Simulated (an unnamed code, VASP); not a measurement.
# P2W: VASP beside the unnamed code

Aim: how closely do two programs agree when they are given the same cell, functional and k mesh? The cell is taken from a series of VASP runs on this material, whose earlier steps may have relaxed, scaled or displaced it; both programs get it as it stands.

Program: the unnamed code. Level of theory: plane waves, with VASP 6.6.1 beside it; relaxation of cell and atoms at PBEsol. Results are calculated unless marked as measured.

### Step 1. Set-up

It takes space group Cmc2_1 (No. 36, orthorhombic). Conventional cell: a = 3.147 Å, b = 11.139 Å, c = 4.950 Å, α = 90.00°, β = 90.00°, γ = 90.00°. Nearest to W lie 7 P at 2.47 to 2.48 Å. Nearest to P lie 1 P at 2.16 Å and 3 W at 2.48 Å. P has 1 P at 2.16 Å and 4 W at 2.47 to 2.48 Å nearest. Farther neighbours are not listed.

### Step 2. VASP: relaxation of cell and atoms, PBEsol

The relaxed volume is the usual yardstick between codes: its relative difference is about their pressure difference at one cell divided by the bulk modulus.

Lines of VASP's logs that name or quote its potential files are left out.

Input file INCAR:

```
SYSTEM = P2W
PREC = Accurate
ENCUT = 450
EDIFF = 1E-06
NELM = 100
ISMEAR = 1
SIGMA = 0.15
LREAL = .FALSE.
ALGO = Normal
GGA = PS
NBANDS = 22
LORBIT = 11
LWAVE = .FALSE.
LCHARG = .FALSE.
KPAR = 4
IBRION = 2
NSW = 50
ISIF = 3
EDIFFG = -0.004
```

Input file POSCAR:

```
P2W
1.0
    1.5736427584     -5.5692820866      0.0000000000
    1.5736427584      5.5692820866      0.0000000000
    0.0000000000      0.0000000000      4.9496552062
W P
2 4
Direct
    0.0932360706      0.9067639294      0.5004196639
    0.9067639294      0.0932360706      0.0004196639
    0.2969187769      0.7030812231      0.2994539576
    0.7030812231      0.2969187769      0.7994539576
    0.4297817786      0.5702182214      0.6171263785
    0.5702182214      0.4297817786      0.1171263785
```

Input file KPOINTS:

```
Automatic mesh
0
Gamma
10 10 6
0 0 0
```

Potentials, in the order of the species: W and P (PBE family, release 64).

Started as:

```console
$ mpirun -np 4 vasp_std
```

Numbers of over 12 decimals in the logs are rounded to 6 here.

The log of the run:

```text
[banner, memory and clock lines left out]
running    4 mpi-ranks, on    1 nodes
 distrk:  each k-point on    1 cores,    4 groups
 distr:  one band on    1 cores,    1 groups

 POSCAR found type information on POSCAR W P
 POSCAR found :  2 types and       6 ions
|                                                                             |
|               ----> ADVICE to this user running VASP <----                  |
|                                                                             |
|     You enforced a specific xc type in the INCAR file but a different       |
|     [... a line on the potential file left out ...]
|     I HOPE YOU KNOW WHAT YOU ARE DOING!                                     |
|                                                                             |

 LDA part: xc-table for (Slater+PW92), standard interpolation
 POSCAR, INCAR and KPOINTS ok, starting setup
 FFT: planning ... GRIDC
 FFT: planning ... GRID_SOFT
 FFT: planning ... GRID
 WAVECAR not read
 entering main loop
       N       E                     dE             d eps       ncg     rms          rms(c)
DAV:   1     0.102147365973E+03    0.10215E+03   -0.12843E+04  5456   0.115E+03
DAV:   2    -0.459869261627E+02   -0.14813E+03   -0.13896E+03  6976   0.252E+02
DAV:   3    -0.553394246518E+02   -0.93525E+01   -0.90055E+01  7544   0.555E+01
DAV:   4    -0.555412437563E+02   -0.20182E+00   -0.20056E+00  7416   0.864E+00
DAV:   5    -0.555455937687E+02   -0.43500E-02   -0.43460E-02  7480   0.117E+00    0.380E+01
DAV:   6    -0.539878482267E+02    0.15577E+01   -0.67785E+00  8378   0.130E+01    0.159E+01
DAV:   7    -0.537448128179E+02    0.24304E+00   -0.12371E+00  7328   0.666E+00    0.914E+00
DAV:   8    -0.536692140516E+02    0.75599E-01   -0.22308E-01  7694   0.304E+00    0.666E-01
DAV:   9    -0.536685871398E+02    0.62691E-03   -0.16865E-02  7134   0.752E-01    0.488E-01
DAV:  10    -0.536683820073E+02    0.20513E-03   -0.15193E-03  6942   0.230E-01    0.237E-01
DAV:  11    -0.536683346922E+02    0.47315E-04   -0.34540E-04  7348   0.106E-01    0.672E-02
DAV:  12    -0.536683395869E+02   -0.48947E-05   -0.61437E-05  6954   0.519E-02    0.184E-02
DAV:  13    -0.536683377047E+02    0.18822E-05   -0.45354E-06  6704   0.126E-02    0.900E-03
DAV:  14    -0.536683370566E+02    0.64802E-06   -0.14010E-06  4912   0.746E-03
   1 F= -.53668337E+02 E0= -.53668033E+02  d E =-.536683E+02
 curvature:   0.00 expect dE= 0.000E+00 dE for cont linesearch  0.000E+00
 trial: gam= 0.00000 g(F)=  0.878E-06 g(S)=  0.302E-05 ort = 0.000E+00 (trialstep = 0.100E+01)
 search vector abs. value=  0.390E-05
 reached required accuracy - stopping structural energy minimisation
```

OUTCAR, selected parts (step 2):

```text
ion  position               nearest neighbor table
   1  0.093  0.907  0.500-   5 2.47   5 2.47   3 2.48   6 2.48   6 2.48   4 2.48   4 2.48   2 3.23
                             2 3.23
   2  0.907  0.093  0.000-   6 2.47   6 2.47   4 2.48   5 2.48   5 2.48   3 2.48   3 2.48   1 3.23
                             1 3.23
   3  0.297  0.703  0.299-   5 2.16   1 2.48   2 2.48   2 2.48
   4  0.703  0.297  0.799-   6 2.16   2 2.48   1 2.48   1 2.48
   5  0.430  0.570  0.617-   3 2.16   1 2.47   1 2.47   2 2.48   2 2.48   6 2.93   6 2.93
   6  0.570  0.430  0.117-   4 2.16   2 2.47   2 2.47   1 2.48   1 2.48   5 2.93   5 2.93

  LATTYP: Found a base centered orthorhombic cell.
 ALAT       =     3.1472855168
 B/A-ratio  =     3.5391019066
 C/A-ratio  =     1.5726743506

 Subroutine GETGRP returns: Found  4 space group operations
 (whereof  2 operations were pure point group operations)

The static configuration has the point symmetry C_1h.
 The point group associated with its full space group is C_2v.

 Found    124 irreducible k-points:

   k-points           NKPTS =    124   k-points in BZ     NKDIM =    124   number of bands    NBANDS=     22

   dimension x,y,z NGX =    40 NGY =   40 NGZ =   36
   dimension x,y,z NGXF=    80 NGYF=   80 NGZF=   72

   ENCUT  =  450.0 eV  33.07 Ry    5.75 a.u.  10.01 10.01  8.56*2*pi/ulx,y,z

   NELECT =      32.0000    total number of electrons

 k-points in reciprocal lattice and weights: Automatic mesh
   0.00000000  0.00000000  0.00000000       0.002
   0.10000000  0.00000000  0.00000000       0.007
   0.20000000  0.00000000  0.00000000       0.007
   0.30000000 -0.00000000  0.00000000       0.007
   0.40000000 -0.00000000  0.00000000       0.007
   0.50000000 -0.00000000  0.00000000       0.003
   0.10000000  0.10000000  0.00000000       0.003
   0.20000000  0.10000000  0.00000000       0.007
   0.30000000  0.10000000  0.00000000       0.007
[...]
-0.40000000  0.40000000  0.50000000       0.003
   0.50000000  0.50000000  0.50000000       0.002

 average (electrostatic) potential at core
       1 -36.0391       2 -36.0391       3 -79.6694       4 -79.6694       5 -79.9546
       6 -79.9546

 E-fermi :   9.2858

 k-point     1 :       0.0000    0.0000    0.0000
  band No.  band energies     occupation
    ...
     12       6.7591      2.00000
     13       7.1365      2.00000
     14       7.7407      2.00000
     15       8.0185      2.00000
     16       8.3943      2.00000
     17       9.5835     -0.01682
     18      10.6349     -0.00000
     19      10.6458     -0.00000
     20      11.3103     -0.00000
     21      12.1647     -0.00000
    ...

 k-point     2 :       0.1000    0.0000    0.0000
  band No.  band energies     occupation
    ...
     12       6.7043      2.00000
     13       7.0020      2.00000
     14       7.6673      2.00000
     15       8.1904      2.00000
     16       8.6395      2.00000
     17       9.9639     -0.00000
     18      10.3950     -0.00000
     19      10.9988     -0.00000
     20      11.4053     -0.00000
     21      12.0657     -0.00000
    ...

 k-point     3 :       0.2000    0.0000    0.0000
  band No.  band energies     occupation
    ...
     12       6.4155      2.00000
     13       6.7002      2.00000
     14       7.2697      2.00000
     15       8.3381      2.00000
     16       9.0802      2.06558
     17      10.0841     -0.00000
     18      10.3061     -0.00000
     19      11.4071     -0.00000
     20      11.6945     -0.00000
     21      12.3627      0.00000
    ...

  Total       -0.0026920     -0.0177869     -0.0071952      0.0000000      0.0000000      0.0000000
  in kB       -0.0497137     -0.3284732     -0.1328753      0.0000000      0.0000000      0.0000000
  external PRESSURE =      -0.1703541 kB  Pullay stress =       0.0000000 kB

  energy-cutoff  :      450.00
  volume of cell :       86.76
      direct lattice vectors                 reciprocal lattice vectors
     1.573642758 -5.569282087  0.000000000     0.317734122 -0.089778178  0.000000000
     1.573642758  5.569282087  0.000000000     0.317734122  0.089778178  0.000000000
     0.000000000  0.000000000  4.949655206     0.000000000  0.000000000  0.202034275

 POSITION                                       TOTAL-FORCE (eV/Angst)
 -----------------------------------------------------------------------------------
      1.57364      4.53077      2.47690         0.000000      0.000469      0.000041
      1.57364     -4.53077      0.00208         0.000000     -0.000469      0.000041
      1.57364      2.26203      1.48219         0.000000     -0.000158     -0.001836
      1.57364     -2.26203      3.95702         0.000000      0.000158     -0.001836
      1.57364      0.78213      3.05456         0.000000      0.001503      0.001795
      1.57364     -0.78213      0.57974         0.000000     -0.001503      0.001795
 -----------------------------------------------------------------------------------
    total drift:                               -0.000000      0.000000      0.000629

  FREE ENERGIE OF THE ION-ELECTRON SYSTEM (eV)
  ---------------------------------------------------
  free  energy   TOTEN  =       -53.6683370566 eV

  energy  without entropy=      -53.6674240473  energy(sigma->0) =      -53.66803272

 reached required accuracy - stopping structural energy minimisation

 total charge
# of ion       s       p       d       tot
------------------------------------------
    1        0.562   0.686   4.468   5.716
    2        0.562   0.686   4.468   5.716
    3        1.030   1.454   0.000   2.484
    4        1.030   1.454   0.000   2.484
    5        1.022   1.465   0.000   2.487
    6        1.022   1.465   0.000   2.487
--------------------------------------------------
tot          5.228   7.209   8.936  21.373

[... 3 further parts left out ...]
```

The data set W keeps the semicore shell frozen, which is cheaper and a little less accurate. The run keeps the 4 symmetry operations of its start, so it cannot find a distortion of lower symmetry.

### Step 3. The unnamed code: relaxation of cell and atoms, PBEsol

The unnamed code runs on its default PAW (the set named soft_2) files.

The same cell, functional, mesh and smearing now go to the unnamed code, which takes its cutoff from its data sets.

Input file input.yaml:

```yaml
crystal:
  lattice:
    - [1.5736427584, -5.5692820866, 0.0]
    - [1.5736427584, 5.5692820866, 0.0]
    - [0.0, 0.0, 4.9496552062]
  atoms:
    - { symbol: W, position: [0.0932360706, 0.9067639294, 0.5004196639] }
    - { symbol: W, position: [0.9067639294, 0.0932360706, 0.0004196639] }
    - { symbol: P, position: [0.2969187769, 0.7030812231, 0.2994539576] }
    - { symbol: P, position: [0.7030812231, 0.2969187769, 0.7994539576] }
    - { symbol: P, position: [0.4297817786, 0.5702182214, 0.6171263785] }
    - { symbol: P, position: [0.5702182214, 0.4297817786, 0.1171263785] }
hamiltonian:
  xc: pbesol
  pseudopotentials: { kind: paw }
kpoints:
  mp_grid: { grid: [10, 10, 6] }
scf:
  occupations: { method: methfessel_paxton, width: 0.15 }
relax:
  f_tol: 0.01
  max_steps: 60
  cell: { stress_tol: 0.05 }
output:
  forces: true
  stress: true
```

Started as:

```console
$ dft run input.yaml --threads 4 --pin off --max-ram 9216MiB --backend cpu --events-out ev --progress --plain --runs-dir out
```

The log of the run:

```text
Engine: dft, x86_64-unknown-linux-gnu
Pseudopotentials: kind: paw
Pseudopotential: W, paw, valence charge 14, recommended cutoff 420 eV (normal), W.paw
Pseudopotential: P, paw, valence charge 5, recommended cutoff 420 eV (normal), P.paw
Functional definition: PBEsol
  exchange = pbesol_x
  correlation = pbesol_c
Crystal: 6 atoms, lattice volume = 86.758 Å³
Basis set: ecut = 420 eV, 1723 PW (Γ), exchange–correlation on 80×80×72 points (8 copies of the dense FFT grid, shifted against one another)
Bands: 30, of which v1, the nominal top of the filled ones, is band 24 counted from 1 (23 counted from 0)
Symmetry: 4 space group operations
Space group: Cmc21 (ITA 36), of the structure as read, at distance tolerance 4.4e-5 Å
k-points: 124 of 600 (time reversal used)
Non-local potential: W, projectors of the file, l = 0: 3, l = 1: 2, l = 2: 2, l = 3: 1
Non-local potential: P, projectors of the file, l = 0: 2, l = 1: 2, l = 2: 2
PAW form: soft (Blöchl's): semilocal exchange-correlation on the pseudo side does not see the compensation charge
PAW frozen core: W, regenerated for the run's functional, and the local potential with it (the file was generated under x = pbe(κ = 0.804, μ = 0.219515), c = pbe(β = 0.066725))
PAW frozen core: P, regenerated for the run's functional, and the local potential with it (the file was generated under x = pbe(κ = 0.804, μ = 0.219515), c = pbe(β = 0.066725))
PAW one-centre angular grid: W, 590 points (default); XC on 64 Gauss nodes
PAW one-centre angular grid: P, 110 points (default); XC on 64 Gauss nodes
Initial density: superposition of atomic densities (neutral atoms: chi_scale 0, normalization atom), corrected by the library's trained network
Initial wavefunctions: pseudopotential atomic-orbital guess
Functional: x = pbesol(κ = 0.804, μ = 0.123457), c = pbesol(β = 0.046)
SCF iter   1: F=—  HF=-23476.232491 eV  |F-HF|=—  |Δ(HF+E_count)|=         —  Δρ=8.66e-3  dr2=7.93e-2  ethr=1.77e-3  ⟨swp⟩=5.7  Hψ=17533  notcnv=0
preconditioner: auto → Kerker (q_TF=auto, 2.472 Å⁻¹)  [metal: Δε(μ)=0.019 eV  Ē_g=8.046 eV  σ=0.150 eV  W_gap=0.10  n_scr=22 (ndim 8)  ℏωp=22.6 eV  f_vac=0.000  D(μ)=1.28/eV (n_scr^D=4)]
SCF iter   2: F=—  HF=-23476.219350 eV  |F-HF|=—  |Δ(HF+E_count)|=   1.31e-2  S|Δr|=    0.00e0  Δρ=3.87e-3  dr2=9.52e-3  ethr=1.65e-4  ⟨swp⟩=1.5  Hψ=4922  notcnv=0
SCF iter   3: F=—  HF=-23476.218128 eV  |F-HF|=—  |Δ(HF+E_count)|=   1.22e-3  S|Δr|=    0.00e0  Δρ=1.36e-3  dr2=1.25e-3  ethr=1.98e-5  ⟨swp⟩=2.7  Hψ=5519  notcnv=0
SCF iter   4: F=—  HF=-23476.217895 eV  |F-HF|=—  |Δ(HF+E_count)|=   2.33e-4  S|Δr|=    0.00e0  Δρ=1.65e-4  dr2=2.62e-5  ethr=2.60e-6  ⟨swp⟩=2.0  Hψ=5140  notcnv=0
SCF iter   5: F=—  HF=-23476.217894 eV  |F-HF|=—  |Δ(HF+E_count)|=   8.54e-7  S|Δr|=    0.00e0  Δρ=3.52e-5  dr2=1.33e-6  ethr=5.45e-8  ⟨swp⟩=2.0  Hψ=5462  notcnv=0
SCF iter   6: F=-23476.217894 eV  HF=-23476.217894 eV  |F-HF|=1.93e-8  |Δ(HF+E_count)|=   1.24e-7  S|Δr|=    0.00e0  Δρ=7.04e-6  dr2=5.52e-8  ethr=2.08e-10  ⟨swp⟩=5.0  Hψ=14594  notcnv=0
SCF 1 converged in 6 iterations: F = -23476.217894 eV  dr2 = 5.52e-8
  greatest PAW one-centre occupation: 1.000 electrons in one spin orbital (limit 2), on the W atom at site 1 (counted from 0), in its partial waves of l = 0
relax step   1: F+E_penalty+E_count = -23476.21789421 eV  Δ(F+E_penalty+E_count) = +0.000e0 eV  max|allowed force component| = 2.088e-2 eV/Å  Δτ_max = 0.0000 Å  P = +0.176 GPa  Ω = 86.758 Å³  (6 SCF iters, dr2 threshold 1.00e-7 eV, accepted)
[...]
relax step   2: F+E_penalty+E_count = -23476.21777254 eV  Δ(F+E_penalty+E_count) = +1.217e-4 eV  max|allowed force component| = 1.944e-2 eV/Å  Δτ_max = 0.0026 Å  P = -0.051 GPa  Ω = 86.899 Å³  energy of the carried Pulay correction = -4.370e-5 eV  (4 SCF iters, dr2 threshold 2.32e-7 eV, rejected (line search))
[...]
relax step   3: F+E_penalty+E_count = -23476.21800237 eV  Δ(F+E_penalty+E_count) = -1.082e-4 eV  max|allowed force component| = 5.935e-3 eV/Å  Δτ_max = 0.0013 Å  P = +0.018 GPa  Ω = 86.841 Å³  energy of the carried Pulay correction = -2.567e-5 eV  (6 SCF iters, accepted)
[...]
relax step   4: F+E_penalty+E_count = -23476.21803170 eV  Δ(F+E_penalty+E_count) = -2.932e-5 eV  max|allowed force component| = 5.931e-3 eV/Å  Δτ_max = 0.0000 Å  P = +0.018 GPa  Ω = 86.841 Å³  stress off target by 3.19e-2 GPa  SCF on the basis re-selected at this cell (its energy is not comparable with the rows above)  (4 SCF iters)
basis re-selected at this cell: Δ(F+E_penalty+E_count) = -2.932e-5 eV, ΔP = +0.000 GPa vs the last step (what re-selecting the basis moved, of the pressure what is left beyond the Pulay correction that the steps carried, after the strain that the cell walked since its last selection, with what the two solves' SCF thresholds leave and, on support functions, any second-order correction that the steps lacked; it is no m [...]
SCF converged after 4 iterations
Stability not checked: this state was not tested for a lower state beside it, because cold or Methfessel-Paxton smearing, or corrected tetrahedra, fill the levels in a way that the test cannot read (fill_not_monotonic; see scf.lower_state_search)
Free energy (F): -23476.218032 eV
Harris-Foulkes:  -23476.218032 eV  (|F-HF|=1.09e-11)
Internal energy: -23476.217108 eV  (E = F + TS)
E sigma→0 (E₀):  -23476.217801 eV
Entropy (-TS):   -0.000923 eV (-0.154 meV/atom)
Fermi energy:    15.591492 eV
--- Per-component energies (eV) ---
  E_band       = -191.887503
  E_kinetic    = 1199.740448
  E_local      = -2094.665500  (includes V_loc(G=0)·N_el)
  E_nonlocal   = 141.164374
  E_hartree    = 789.320683
  E_xc         = -782.341460
  E_vxc        = -730.451591  (∫ρ·V_xc dr)
  E_paw        = -19089.502443  (= ΣΔE_a)
  E_vpaw       = -286.316397  (= ΣTr[D̂ρ^β])
  E_aug_tail   = -0.000106  (compensation charges beyond the density's cutoff)
  E_ewald      = -3640.561072
  E_core_change = 0.627969  (= ΣΔE_core)
  E_smearing   = -0.000923  (= −TS)
  E_closure    = -0.000000  (closes the sum)
  Σ components = -23476.218032   (vs F -23476.218032, Δ=0.00e0)
--- Forces (eV/Å), atoms counted from 1 ---
  atom   1  W      0.00000000     0.00097993    -0.00012917
  atom   2  W      0.00000000    -0.00097993    -0.00012917
  atom   3  P      0.00000000     0.00593059    -0.00496707
  atom   4  P     -0.00000000    -0.00593059    -0.00496707
  atom   5  P      0.00000000    -0.00532525     0.00509626
  atom   6  P     -0.00000000     0.00532525     0.00509626
  max |Σ_I F_I| component: 2.67e-8 eV/Å
--- Stress (GPa, compression-positive) ---
       -0.008641      -0.000000      -0.000000
       -0.000000       0.031196       0.000000
       -0.000000       0.000000       0.031857
  P = ⅓ Tr σ = 0.0181 GPa (0.181 kbar)
--- Relaxed structure (3 steps of the walk, 2 accepted, 1 SCFs on fresh bases) ---
  F+E_penalty+E_count = -23476.21803170 eV   max|allowed force component| = 5.931e-3 eV/Å   (the final SCF, on the basis selected at the relaxed cell)
  cell:  # Å, volume = 86.8408 Å³
    - [1.575266, -5.568001, -1.0333004501510054e-19]
    - [1.575266, 5.568001, -1.0333004501510066e-19]
    - [-3.2500902287752284e-19, 0, 4.950405]
  atoms:
    - { symbol: W, position: [0.093237, 0.906763, 0.500370] }
    - { symbol: W, position: [0.906763, 0.093237, 0.000370221] }
    - { symbol: P, position: [0.296977, 0.703023, 0.299331] }
    - { symbol: P, position: [0.703023, 0.296977, 0.799331] }
    - { symbol: P, position: [0.429869, 0.570131, 0.617299] }
    - { symbol: P, position: [0.570131, 0.429869, 0.117299] }
```

Run time: 13 s. Hardware: 4 threads of Intel Xeon Platinum 8559C (Emerald Rapids), shared host; peak memory 0.66 GiB; 48 s of CPU time.

### Step 4. Differences

Known differences besides the potentials themselves: both relaxations stop at a tolerance, which leaves soft axes loose, and VASP keeps its plane-wave basis; the data sets hold 48 valence electrons in the unnamed code (default PAW (the set named soft_2) files) and 32 in VASP; the cutoff is 420 eV in the unnamed code and 450 eV in VASP; the unnamed code makes its cores anew for this functional, VASP keeps those of its PBE data sets; VASP leaves aspherical gradient terms in its spheres out (LASPH is not set), the unnamed code keeps them; the unnamed code adds a Pulay correction to the stress that steers its cell, VASP none. Total energies have different zeros and are not compared.

Both answers:

```
                                         quantity  unnamed  VASP  difference
                                      volume (Å³)   86.84  86.76     +0.10 %
edge a after relaxation, in the typed setting (Å)   5.787  5.787     -0.01 %
edge c after relaxation, in the typed setting (Å)   4.950  4.950     +0.01 %
```

The walks stopped with 0.02 GPa left in the unnamed code and -0.02 GPa in VASP; each walk ends within a tolerance, so the volume difference is uncertain by about these residues over the bulk modulus, most in soft cells.

### Step 5. What came out

```yaml
difference_in_volume_relaxation_of_cell_and_atoms_pbesol: 0.095 %
```

**Reading.** The difference in volume is 0.095 % (relaxation of cell and atoms, PBEsol), within the 1.2 % picked in this series as the mark of a large difference, as far as the stopping tolerances let one tell. How closely two codes agree says nothing of how well the functional describes the real material.

[Lines on the potential files, build, host, timing and source positions are cut from VASP's logs without a mark.]

[Logs are printed without paths, hosts, clocks, repeated set-up lines and the standing remarks that a program may print on its own settings, such as how far it seeks lower states.]

[Hosts, paths, dates, database ids (printed as entryN), source tags and the programs' standing remarks are cut or masked in the printed files.]
